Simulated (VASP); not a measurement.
A run of VASP 6.6.1 is set up as follows.

The input INCAR:

```
SYSTEM = ErBi
  PREC = Accurate
  ENCUT = 600
  EDIFF = 1E-7
  ISMEAR = -1
  SIGMA = 0.05
  LREAL = .FALSE.
  LASPH = .TRUE.
  NELM = 150
  ALGO = Normal
  ISIF = 3
  LWAVE = .FALSE.
  LCHARG = .FALSE.
  ISPIN = 2
  MAGMOM = 0 3
  LORBIT = 11
  LMAXMIX = 6
  GGA = PS
  LUSE_VDW = .TRUE.
  IVDW_NL = 2
  BPARAM = 20.0
  CPARAM = 0.0093
  IBRION = 2
  NSW = 40
  EDIFFG = -0.01
```

The input KPOINTS:

```
regular mesh
0
G
  8 8 8
  0 0 0
```

File POSCAR:

```
ErBi
1.0
    0.0000000000      3.0930000000      3.0930000000
    3.0930000000      0.0000000000      3.0930000000
    3.0930000000      3.0930000000      0.0000000000
Bi Er
1 1
Direct
    0.0000000000      0.0000000000      0.0000000000
    0.5000000000      0.5000000000      0.5000000000
```

Potentials or basis: VASP PAW PBE potentials, release 64 (Bi_d, Er).

Command:

```sh
$ cat potpaw_PBE.64/Bi_d/POTCAR potpaw_PBE.64/Er/POTCAR > POTCAR
$ mpirun -np 1 vasp_std > vasp.out
```

**Question.** What does it give for the net moment?

**Answer.** -2.62 μB per cell.

**Question.** Estimate the relaxed cell.

**Answer.** a = 4.421 Å, b = 4.421 Å, c = 4.421 Å, α = 60.00°, β = 60.00°, γ = 60.00°.

Final structure:
```cif
data_structure
_symmetry_space_group_name_H-M 'P 1'
_symmetry_Int_Tables_number 1
_cell_length_a 4.4212
_cell_length_b 4.4212
_cell_length_c 4.4212
_cell_angle_alpha 60.000
_cell_angle_beta 60.000
_cell_angle_gamma 60.000
_cell_volume 61.11
loop_
_atom_site_label
_atom_site_type_symbol
_atom_site_fract_x
_atom_site_fract_y
_atom_site_fract_z
_atom_site_occupancy
Bi1 Bi 0.00000 0.00000 0.00000 1
Er1 Er 0.50000 0.50000 0.50000 1
```

Caveat: the magnetic or orbital state may not be the lowest. Zero-point motion and thermal expansion aren't in these numbers.

The VASP run behind this (2 atoms in its input) took 9.8 min on one MPI rank of AMD EPYC 9R45 (Zen 5). The host was shared with other jobs, which can slow a run.
